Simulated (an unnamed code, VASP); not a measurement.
**Cross-check of CuI between VASP and the unnamed code**

One calculation is typed for both programs; each brings its own data sets. How far apart do they land? The cell is taken from a series of runs on this material, whose earlier steps may have relaxed, scaled, displaced or heated it; both programs get it as it stands.

Program: the unnamed code. Level of theory: plane waves, with VASP 6.6.1 beside it; r2SCANh with an exact-exchange share of 0.1. Results are calculated unless marked as measured.

## (1) The structure

It takes space group F-43m (No. 216, cubic). Conventional cell: a = 6.032 Å, b = 6.032 Å, c = 6.032 Å, α = 90.00°, β = 90.00°, γ = 90.00°. Cu has 4 I at 2.61 Å nearest. I has 4 Cu at 2.61 Å nearest. Farther neighbours and most contacts between anions are not listed.

## (2) VASP: single point, r2SCANh with an exact-exchange share of 0.1

A single point takes one fixed geometry, so differences don't come from the geometry; what else differs is listed under the comparison.

Lines of VASP's logs that name or quote its potential files are left out.

The run reads the wave functions of an earlier VASP run, which isn't shown here.

INCAR

```
SYSTEM = CuI
PREC = Accurate
ENCUT = 400
EDIFF = 1E-06
NELM = 100
ISMEAR = 0
SIGMA = 0.02
LREAL = .FALSE.
ALGO = Normal
LHFCALC = .TRUE.
AEXX = 0.1
METAGGA = R2SCAN
LASPH = .TRUE.
NBANDS = 15
PRECFOCK = Fast
LORBIT = 11
LWAVE = .FALSE.
LCHARG = .FALSE.
KPAR = 16
ISIF = 2
```

POSCAR

```
CuI
1.0
    0.0000000000      3.0160000000      3.0160000000
    3.0160000000      0.0000000000      3.0160000000
    3.0160000000      3.0160000000      0.0000000000
Cu I
1 1
Direct
    0.2500000000      0.2500000000      0.2500000000
    0.0000000000      0.0000000000      0.0000000000
```

KPOINTS

```
Automatic mesh
0
Gamma
6 6 6
0 0 0
```

Potentials, in the order of the species: Cu and I (PBE family, release 64).

Command:

```bash
$ mpirun -np 16 vasp_std
```

Numbers of over 12 decimals in the logs are rounded to 6 here.

What it wrote:

```text
[banner, memory and clock lines left out]
running   16 mpi-ranks, on    1 nodes
 distrk:  each k-point on    1 cores,   16 groups
 distr:  one band on    1 cores,    1 groups

 POSCAR found type information on POSCAR CuI
 POSCAR found :  2 types and       2 ions
|                                                                             |
|           W    W    AA    RRRRR   N    N  II  N    N   GGGG   !!!           |
|           W    W   A  A   R    R  NN   N  II  NN   N  G    G  !!!           |
|           W    W  A    A  R    R  N N  N  II  N N  N  G       !!!           |
|           W WW W  AAAAAA  RRRRR   N  N N  II  N  N N  G  GGG   !            |
|           WW  WW  A    A  R   R   N   NN  II  N   NN  G    G                |
|           W    W  A    A  R    R  N    N  II  N    N   GGGG   !!!           |
|                                                                             |
|     For optimal performance we recommend to set                             |
|       NCORE = 2 up to number-of-cores-per-socket                            |
|     NCORE specifies how many cores store one orbital (NPAR=cpu/NCORE).      |
|     This setting can greatly improve the performance of VASP for DFT.       |
|     The default, NCORE=1 might be grossly inefficient on modern             |
|     multi-core architectures or massively parallel machines. Do your        |
|     Unfortunately you need to use the default for GW and RPA                |
|     calculations (for HF NCORE is supported but not extensively tested      |
|     yet).                                                                   |
|                                                                             |

|                                                                             |
|               ----> ADVICE to this user running VASP <----                  |
|                                                                             |
|     You enforced a specific xc type in the INCAR file but a different       |
|     [... a line on the potential file left out ...]
|     I HOPE YOU KNOW WHAT YOU ARE DOING!                                     |
|                                                                             |

 LDA part: xc-table for (None), standard interpolation
 found WAVECAR, reading the header
 POSCAR, INCAR and KPOINTS ok, starting setup
 FFT: planning ... GRIDC
 FFT: planning ... GRID_SOFT
 FFT: planning ... GRID
 reading WAVECAR
 the WAVECAR file was read successfully
 initial charge from wavefunction
 entering main loop
       N       E                     dE             d eps       ncg     rms          rms(c)
DAV:   1    -0.334991446288E+02   -0.33499E+02   -0.82860E-01   603   0.232E+01    0.250E+00
DAV:   2    -0.334402084809E+02    0.58936E-01   -0.56212E-01   578   0.273E+01    0.179E+00
DAV:   3    -0.334408653420E+02   -0.65686E-03   -0.45308E-02   578   0.684E+00    0.952E-01
DAV:   4    -0.334414979116E+02   -0.63257E-03   -0.46162E-03   762   0.944E-01    0.735E-01
DAV:   5    -0.334415598868E+02   -0.61975E-04   -0.10340E-04   736   0.123E-01    0.434E-01
DAV:   6    -0.334415790100E+02   -0.19123E-04   -0.19730E-05   729   0.760E-02    0.256E-01
DAV:   7    -0.334415883572E+02   -0.93472E-05   -0.10533E-05   726   0.421E-02    0.154E-01
DAV:   8    -0.334415925666E+02   -0.42093E-05   -0.28333E-06   586   0.161E-02    0.916E-02
DAV:   9    -0.334415942987E+02   -0.17321E-05   -0.10434E-06   443   0.112E-02    0.547E-02
DAV:  10    -0.334415949202E+02   -0.62154E-06   -0.84495E-07   347   0.837E-03
   1 F= -.33441595E+02 E0= -.33441595E+02  d E =-.428945E-22
```

From OUTCAR (step 2):

```text
ion  position               nearest neighbor table
   1  0.250  0.250  0.250-   2 2.61   2 2.61   2 2.61   2 2.61
   2  0.000  0.000  0.000-   1 2.61   1 2.61   1 2.61   1 2.61

  LATTYP: Found a face centered cubic cell.
 ALAT       =     6.0320000000

 Subroutine GETGRP returns: Found 24 space group operations
 (whereof 24 operations were pure point group operations)

The static configuration has the point symmetry T_d .

 Found     16 irreducible k-points:

   k-points           NKPTS =     16   k-points in BZ     NKDIM =    216   number of bands    NBANDS=     15

   dimension x,y,z NGX =    28 NGY =   28 NGZ =   28
   dimension x,y,z NGXF=    56 NGYF=   56 NGZF=   56

   ENCUT  =  400.0 eV  29.40 Ry    5.42 a.u.   6.96  6.96  6.96*2*pi/ulx,y,z

   NELECT =      18.0000    total number of electrons

 k-points in reciprocal lattice and weights: Automatic mesh
   0.00000000  0.00000000  0.00000000       0.005
   0.16666667  0.00000000  0.00000000       0.037
   0.33333333  0.00000000  0.00000000       0.037
   0.50000000  0.00000000  0.00000000       0.019
   0.16666667  0.16666667  0.00000000       0.028
   0.33333333  0.16666667  0.00000000       0.111
   0.50000000  0.16666667  0.00000000       0.111
  -0.33333333  0.16666667  0.00000000       0.111
  -0.16666667  0.16666667  0.00000000       0.056
[...]
-0.33333333  0.33333333  0.16666667       0.111
  -0.33333333  0.50000000  0.16666667       0.056

  exchange ACFDT corr.  =         0.00000000  see jH, gK, PRB 81, 115126

 average (electrostatic) potential at core
       1 -67.3395       2 -95.0190

 E-fermi :   4.0422

 k-point     1 :       0.0000    0.0000    0.0000
  band No.  band energies     occupation
    ...
      5       1.7528      2.00000
      6       1.7528      2.00000
      7       3.9114      2.00000
      8       3.9114      2.00000
      9       3.9114      2.00000
     10       6.3485      0.00000
     11       9.9625      0.00000
     12       9.9627      0.00000
     13       9.9627      0.00000
     14      13.4874      0.00000
    ...

 k-point     2 :       0.1667    0.0000    0.0000
  band No.  band energies     occupation
    ...
      5       1.7433      2.00000
      6       1.7433      2.00000
      7       2.9650      2.00000
      8       3.6947      2.00000
      9       3.6948      2.00000
     10       7.2554      0.00000
     11       9.9578      0.00000
     12      10.3344      0.00000
     13      10.3346      0.00000
     14      13.8948      0.00000
    ...

 k-point     3 :       0.3333    0.0000    0.0000
  band No.  band energies     occupation
    ...
      5       1.7532      2.00000
      6       1.7533      2.00000
      7       2.0940      2.00000
      8       3.3024      2.00000
      9       3.3025      2.00000
     10       7.3946      0.00000
     11      10.5644      0.00000
     12      10.5646      0.00000
     13      11.5985      0.00000
     14      13.8462      0.00000
    ...

  Total       -0.0888102     -0.0888102     -0.0888102      0.0000000     -0.0000000     -0.0000000
  in kB       -2.5932812     -2.5932812     -2.5932812      0.0000000     -0.0000000     -0.0000000
  external PRESSURE =      -2.5932812 kB  Pullay stress =       0.0000000 kB

  energy-cutoff  :      400.00
  volume of cell :       54.87
      direct lattice vectors                 reciprocal lattice vectors
     0.000000000  3.016000000  3.016000000    -0.165782493  0.165782493  0.165782493
     3.016000000  0.000000000  3.016000000     0.165782493 -0.165782493  0.165782493
     3.016000000  3.016000000  0.000000000     0.165782493  0.165782493 -0.165782493

 POSITION                                       TOTAL-FORCE (eV/Angst)
 -----------------------------------------------------------------------------------
      1.50800      1.50800      1.50800        -0.000000     -0.000000     -0.000000
      0.00000      0.00000      0.00000         0.000000      0.000000      0.000000
 -----------------------------------------------------------------------------------
    total drift:                                0.000024     -0.000000      0.000015

  FREE ENERGIE OF THE ION-ELECTRON SYSTEM (eV)
  ---------------------------------------------------
  free  energy   TOTEN  =       -33.4415949202 eV

  energy  without entropy=      -33.4415949202  energy(sigma->0) =      -33.44159492

 total charge
# of ion       s       p       d       tot
------------------------------------------
    1        0.311   0.272   9.394   9.977
    2        1.489   2.852   0.051   4.392
--------------------------------------------------
tot          1.800   3.123   9.445  14.369

[... 3 further parts left out ...]
```

The run ends at a pressure of -0.26 GPa.

## (3) the unnamed code: single point, r2SCANh with an exact-exchange share of 0.1

The unnamed code runs on its default PAW (the set named soft_2) files.

The same cell, functional, mesh and smearing now go to the unnamed code, which takes its cutoff from its data sets.

input.yaml

```yaml
crystal:
  lattice:
    - [0.0, 3.016, 3.016]
    - [3.016, 0.0, 3.016]
    - [3.016, 3.016, 0.0]
  atoms:
    - { symbol: Cu, position: [0.25, 0.25, 0.25] }
    - { symbol: I, position: [0.0, 0.0, 0.0] }
kpoints:
  mp_grid: { grid: [6, 6, 6] }
  band_path:
    path:
      - [0.0, 0.0, 0.0]
      - [-0.5, -0.5, 0.0]
      - [-0.375, -0.375, 0.25]
      - [-0.375, 0.0, 0.375]
      - [0.0, 0.0, 0.5]
      - [-0.5, -0.25, 0.25]
    npoints: 1
hamiltonian:
  xc: r2scanh
scf:
  occupations: { method: gaussian, width: 0.02 }
  n_extra_bands: 5
output:
  eigenvalues: true
  populations: true
```

Command:

```bash
$ dft run input.yaml --threads 8 --pin off --max-ram 16384MiB --backend cpu --events-out ev --progress --plain --runs-dir out
```

What it wrote:

```text
scf.n_extra_bands = 5 over 18 filled bands (N_el = 36.0): the run solves 23 bands
Engine: dft, aarch64-unknown-linux-gnu
Pseudopotentials: kind: paw
Pseudopotential: Cu, paw, valence charge 19, recommended cutoff 500 eV (meta_gga), Cu.paw
Pseudopotential: I, paw, valence charge 17, recommended cutoff 500 eV (meta_gga), I.paw
Functional definition: r2SCANh
  parameter a = 0.1
  parameter k0 = 0.174
  parameter k1 = 0.065
  parameter a1 = 4.9479
  exchange = (1 - a)*r2scan_x(k0 = k0, k1 = k1, a1 = a1) + a*exact_x
  correlation = r2scan_c
Crystal: 2 atoms, lattice volume = 54.869 Å³
Basis set: ecut = 500 eV, 1411 PW (Γ), exchange–correlation on 128×128×128 points (64 copies of the dense FFT grid, shifted against one another)
Bands: 23, of which v1, the nominal top of the filled ones, is band 18 counted from 1 (17 counted from 0)
Symmetry: 24 space group operations
Space group: F-43m (ITA 216), of the structure as read, at distance tolerance 3.8e-5 Å
k-points: 16 of 216 (time reversal used)
Non-local potential: Cu, projectors of the file, l = 0: 3, l = 1: 2, l = 2: 3, l = 3: 1
Non-local potential: I, projectors of the file, l = 0: 2, l = 1: 2, l = 2: 2, l = 3: 2
PAW form: soft (Blöchl's): semilocal exchange-correlation on the pseudo side does not see the compensation charge
PAW frozen core: Cu, regenerated for the run's functional, and the local potential with it (the file was generated under x = pbe(κ = 0.804, μ = 0.219515), c = pbe(β = 0.066725))
PAW frozen core: I, regenerated for the run's functional, and the local potential with it (the file was generated under x = pbe(κ = 0.804, μ = 0.219515), c = pbe(β = 0.066725))
PAW one-centre angular grid: Cu, 590 points (default); XC on 160 Gauss nodes
PAW one-centre angular grid: I, 590 points (default); XC on 160 Gauss nodes
Initial density: superposition of atomic densities (neutral atoms: chi_scale 0, normalization atom), corrected by the library's trained network
Initial wavefunctions: pseudopotential atomic-orbital guess
Functional: x = r2scan, c = r2scan; τ floored in thin density (d = 2e-4 eV/Å³), warm-up for x = 0.9 r2scan + 0.1 exact, c = r2scan; τ floored in thin density (d = 2e-4 eV/Å³)
SCF iter   1: F=—  HF=-14159.670632 eV  |F-HF|=—  |Δ(HF+E_count)|=         —  Δρ=2.31e-2  dr2=1.74e-1  dr2_τ=1.07e-3  ethr=1.77e-3  ⟨swp⟩=10.9  Hψ=1764  notcnv=0
preconditioner: auto → none  [insulator: Δε(μ)=1.862 eV  Ē_g=10.464 eV  σ=0.020 eV  W_gap=1.00  n_scr=14 (ndim 8)  ℏωp=21.3 eV  f_vac=0.178  D(μ)=0.00/eV (n_scr^D=0)]
SCF iter   2: F=—  HF=-14159.710494 eV  |F-HF|=—  |Δ(HF+E_count)|=   3.99e-2  Δρ=2.64e-2  dr2=2.56e-1  dr2_τ=1.49e-3  ethr=4.83e-4  ⟨swp⟩=4.2  Hψ=1109  notcnv=0
iter 3 solved again at ethr=6.96e-6 eV; its pass at ethr=4.83e-4 eV (dr2=2.51e-3 eV) is discarded
SCF iter   3: F=—  HF=-14159.645033 eV  |F-HF|=—  |Δ(HF+E_count)|=   6.55e-2  Δρ=1.97e-3  dr2=2.42e-3  dr2_τ=3.90e-5  ethr=6.96e-6  ⟨swp⟩=3.3  Hψ=1663  notcnv=0
SCF iter   4: F=—  HF=-14159.644681 eV  |F-HF|=—  |Δ(HF+E_count)|=   3.52e-4  Δρ=2.13e-3  dr2=1.75e-3  dr2_τ=4.89e-6  ethr=6.72e-6  ⟨swp⟩=4.0  Hψ=974  notcnv=0
SCF iter   5: F=—  HF=-14159.644321 eV  |F-HF|=—  |Δ(HF+E_count)|=   3.60e-4  Δρ=9.79e-4  dr2=3.54e-4  dr2_τ=8.95e-7  ethr=4.87e-6  ⟨swp⟩=2.1  Hψ=711  notcnv=0
SCF iter   6: F=-14159.644285 eV  HF=-14159.644299 eV  |F-HF|=1.43e-5  |Δ(HF+E_count)|=   2.20e-5  Δρ=2.92e-4  dr2=2.72e-5  dr2_τ=1.31e-7  ethr=9.84e-7  ⟨swp⟩=3.1  Hψ=771  notcnv=0
SCF 1 stopped early in 6 iterations: F = -14159.644285 eV  dr2 = 2.72e-5
  greatest PAW one-centre occupation: 1.000 electrons in one spin orbital (limit 2), on the Cu atom at site 0 (counted from 0), in its partial waves of l = 0
Initial density: handed on by an earlier stage of this run
Initial wavefunctions: those handed on with the density
Functional: x = 0.9 r2scan + 0.1 exact, c = r2scan; τ floored in thin density (d = 2e-4 eV/Å³)
Frozen-core exchange: fock
SCF iter   1: F=—  HF=-14158.962031 eV  |F-HF|=—  |Δ(HF+E_count)|=         —  Δρ=1.17e-2  dr2=5.34e-2  dr2_τ=1.12e-4  ethr=7.56e-7  ⟨swp⟩=5.8  Hψ=1644  notcnv=0
preconditioner: auto → none  [insulator: Δε(μ)=2.567 eV  Ē_g=11.359 eV  σ=0.020 eV  W_gap=1.00  n_scr=14 (ndim 8)  ℏωp=21.3 eV  f_vac=0.179  D(μ)=0.00/eV (n_scr^D=0)]
SCF iter   2: F=—  HF=-14158.952576 eV  |F-HF|=—  |Δ(HF+E_count)|=   9.46e-3  Δρ=7.84e-4  dr2=5.36e-4  dr2_τ=4.06e-6  ethr=7.56e-7  ⟨swp⟩=5.0  Hψ=1289  notcnv=0
SCF iter   3: F=—  HF=-14158.953665 eV  |F-HF|=—  |Δ(HF+E_count)|=   1.09e-3  Δρ=5.55e-4  dr2=1.27e-4  dr2_τ=6.61e-7  ethr=7.56e-7  ⟨swp⟩=3.1  Hψ=822  notcnv=0
SCF iter   4: F=—  HF=-14158.953641 eV  |F-HF|=—  |Δ(HF+E_count)|=   2.38e-5  Δρ=1.28e-4  dr2=6.48e-6  dr2_τ=4.41e-8  ethr=3.38e-7  ⟨swp⟩=3.1  Hψ=755  notcnv=0
SCF iter   5: F=—  HF=-14158.953650 eV  |F-HF|=—  |Δ(HF+E_count)|=   9.42e-6  Δρ=3.87e-5  dr2=1.22e-6  dr2_τ=1.73e-8  ethr=1.55e-8  ⟨swp⟩=3.2  Hψ=793  notcnv=0
SCF iter   6: F=-14158.953650 eV  HF=-14158.953650 eV  |F-HF|=1.29e-8  |Δ(HF+E_count)|=   2.97e-7  Δρ=6.82e-6  dr2=8.29e-8  dr2_τ=2.34e-10  ethr=3.21e-9  ⟨swp⟩=3.1  Hψ=880  notcnv=0
SCF 2 converged in 6 iterations: F = -14158.953650 eV  dr2 = 8.29e-8
  greatest PAW one-centre occupation: 1.000 electrons in one spin orbital (limit 2), on the Cu atom at site 0 (counted from 0), in its partial waves of l = 1
hybrid outer 1: dexx = +1.129e-3 eV, tail = 2.86e-6 eV
Frozen-core exchange: fock
SCF iter   1: F=—  HF=-14158.953664 eV  |F-HF|=—  |Δ(HF+E_count)|=         —  Δρ=8.80e-6  dr2=3.07e-8  dr2_τ=6.49e-9  ethr=3.97e-8  ⟨swp⟩=3.8  Hψ=827  notcnv=0
preconditioner: auto → none  [insulator: Δε(μ)=2.460 eV  Ē_g=11.234 eV  σ=0.020 eV  W_gap=1.00  n_scr=14 (ndim 8)  ℏωp=21.3 eV  f_vac=0.182  D(μ)=0.00/eV (n_scr^D=0)]
SCF iter   2: F=-14158.953664 eV  HF=-14158.953664 eV  |F-HF|=3.33e-9  |Δ(HF+E_count)|=   3.41e-8  Δρ=3.91e-6  dr2=3.74e-9  dr2_τ=3.30e-10  ethr=8.37e-11  ⟨swp⟩=4.0  Hψ=1223  notcnv=0
SCF 3 converged in 2 iterations: F = -14158.953664 eV  dr2 = 3.74e-9
hybrid outer 2: dexx = +8.955e-9 eV, tail = 1.23e-8 eV, Δε = 5.99e-4 eV (about 6.83e-5 eV left of the loop's levels)
NSCF: frozen V_eff on 6 k-points
hybrid SCF converged: 2 outer / 8 inner (+6 warm-up), last move |dexx| = 8.95e-9 eV, tail = 1.23e-8 eV
Stability not checked: this state was not tested for a lower state beside it, because the functional holds exact exchange (a hybrid, or Hartree-Fock), whose exchange loop this test does not read (fock_operator; see scf.lower_state_search)
Free energy (F): -14158.953664 eV
Frozen-core exchange: fock
Harris-Foulkes:  -14158.953664 eV  (|F-HF|=3.33e-9)
Internal energy: -14158.953664 eV  (E = F + TS)
E sigma→0 (E₀):  -14158.953664 eV
Fermi energy:    8.899019 eV
--- Per-component energies (eV) ---
  E_band       = -938.857689
  E_kinetic    = 489.595200
  E_local      = -7609.083630  (includes V_loc(G=0)·N_el)
  E_nonlocal   = 324.873307
  E_hartree    = 3547.709968
  E_xc         = -183.871933
  E_vxc        = -235.309154  (∫ρ·V_xc dr)
  E_exx        = -69.887060  (= α·E_x^exact, valence–valence)
  E_paw        = -6482.395701  (= ΣΔE_a)
  E_vpaw       = -878.945425  (= ΣTr[D̂ρ^β])
  E_aug_tail   = 0.000127  (compensation charges beyond the density's cutoff)
  E_vtau       = 14.366142  (kinetic-family band-sum trace: ∫τ·v_τ [+ j·A + Jᵃ·Aᵃ] dr)
  E_ewald      = -4175.480603
  E_core_change = -0.413339  (= ΣΔE_core)
  E_smearing   = -0.000000  (= −TS)
  E_closure    = -0.000000  (closes the sum)
  Σ components = -14158.953664   (vs F -14158.953664, Δ=1.82e-12)
--- Band table (eV; the first three rows and the last of 16) ---
  k-point 0: bands = [... 14 lower, 5.5037, 7.6689, 7.6689, 7.6689, 10.1289, 13.7551, 13.7551, 13.7551, ... 1 higher]
  k-point 1: bands = [... 14 lower, 5.4946, 6.7234, 7.4524, 7.4524, 11.0336, 13.7402, 14.1281, 14.1281, ... 1 higher]
  k-point 2: bands = [... 14 lower, 5.5052, 5.8510, 7.0598, 7.0598, 11.1722, 14.3564, 14.3564, 15.3694, ... 1 higher]
  k-point 15: bands = [... 14 lower, 5.4821, 5.6049, 5.7971, 6.1427, 12.5123, 12.8119, 16.1411, 16.1435, ... 1 higher]
--- Löwdin populations: 2 sites ---
  site symbol       q [e]
     0     Cu     18.5189
     1      I     17.3265
  spilling = 0.004294 (of n_electrons = 36.000000)
```

The job ended after 51 s (8 threads of Arm Neoverse N1, shared host; peak memory 2.5 GiB).

## (4) Differences

Known differences besides the potentials themselves: exact exchange at q = 0 is treated differently, which shows on coarse meshes; VASP keeps PBE cores, the unnamed code makes them for the functional; the data sets hold 36 valence electrons in the unnamed code (on its default PAW (the set named soft_2) files) and 18 in VASP; the cutoff is 500 eV in the unnamed code and 400 eV in VASP; VASP takes a coarser grid for exact exchange (PRECFOCK = Fast). Total energies have different zeros and are not compared.

Compared:

| quantity | unnamed code | VASP | difference |
| --- | --- | --- | --- |
| gap on the k mesh (eV) | 2.460 | 2.437 | +0.023 |

A gap on the mesh is an upper bound, since the band edges may lie between its points.

## (5) Results

* difference in gap on the k mesh (single point, r2SCANh with an exact-exchange share of 0.1): 0.023 eV

What this shows: The difference in gap on the k mesh is 0.023 eV (single point, r2SCANh with an exact-exchange share of 0.1), within the 0.08 eV picked in this series as the mark of a large difference. The data sets hold unlike numbers of valence electrons (36 in the unnamed code and 18 in VASP), so part of the differences may come from the potentials. Such differences can come from data sets, numerical settings and the points named under the comparisons, not from the functional's error against experiment.

[Lines on the potential files, build, host, timing and source positions are cut from VASP's logs without a mark.]

[Logs are printed without paths, hosts, clocks, repeated set-up lines and the standing remarks that a program may print on its own settings, such as how far it seeks lower states.]

[Hosts, paths, dates, database ids (printed as entryN), source tags and the programs' standing remarks are cut or masked in the printed files.]

[VASP runs that did not converge can be left out without a line of their own.]
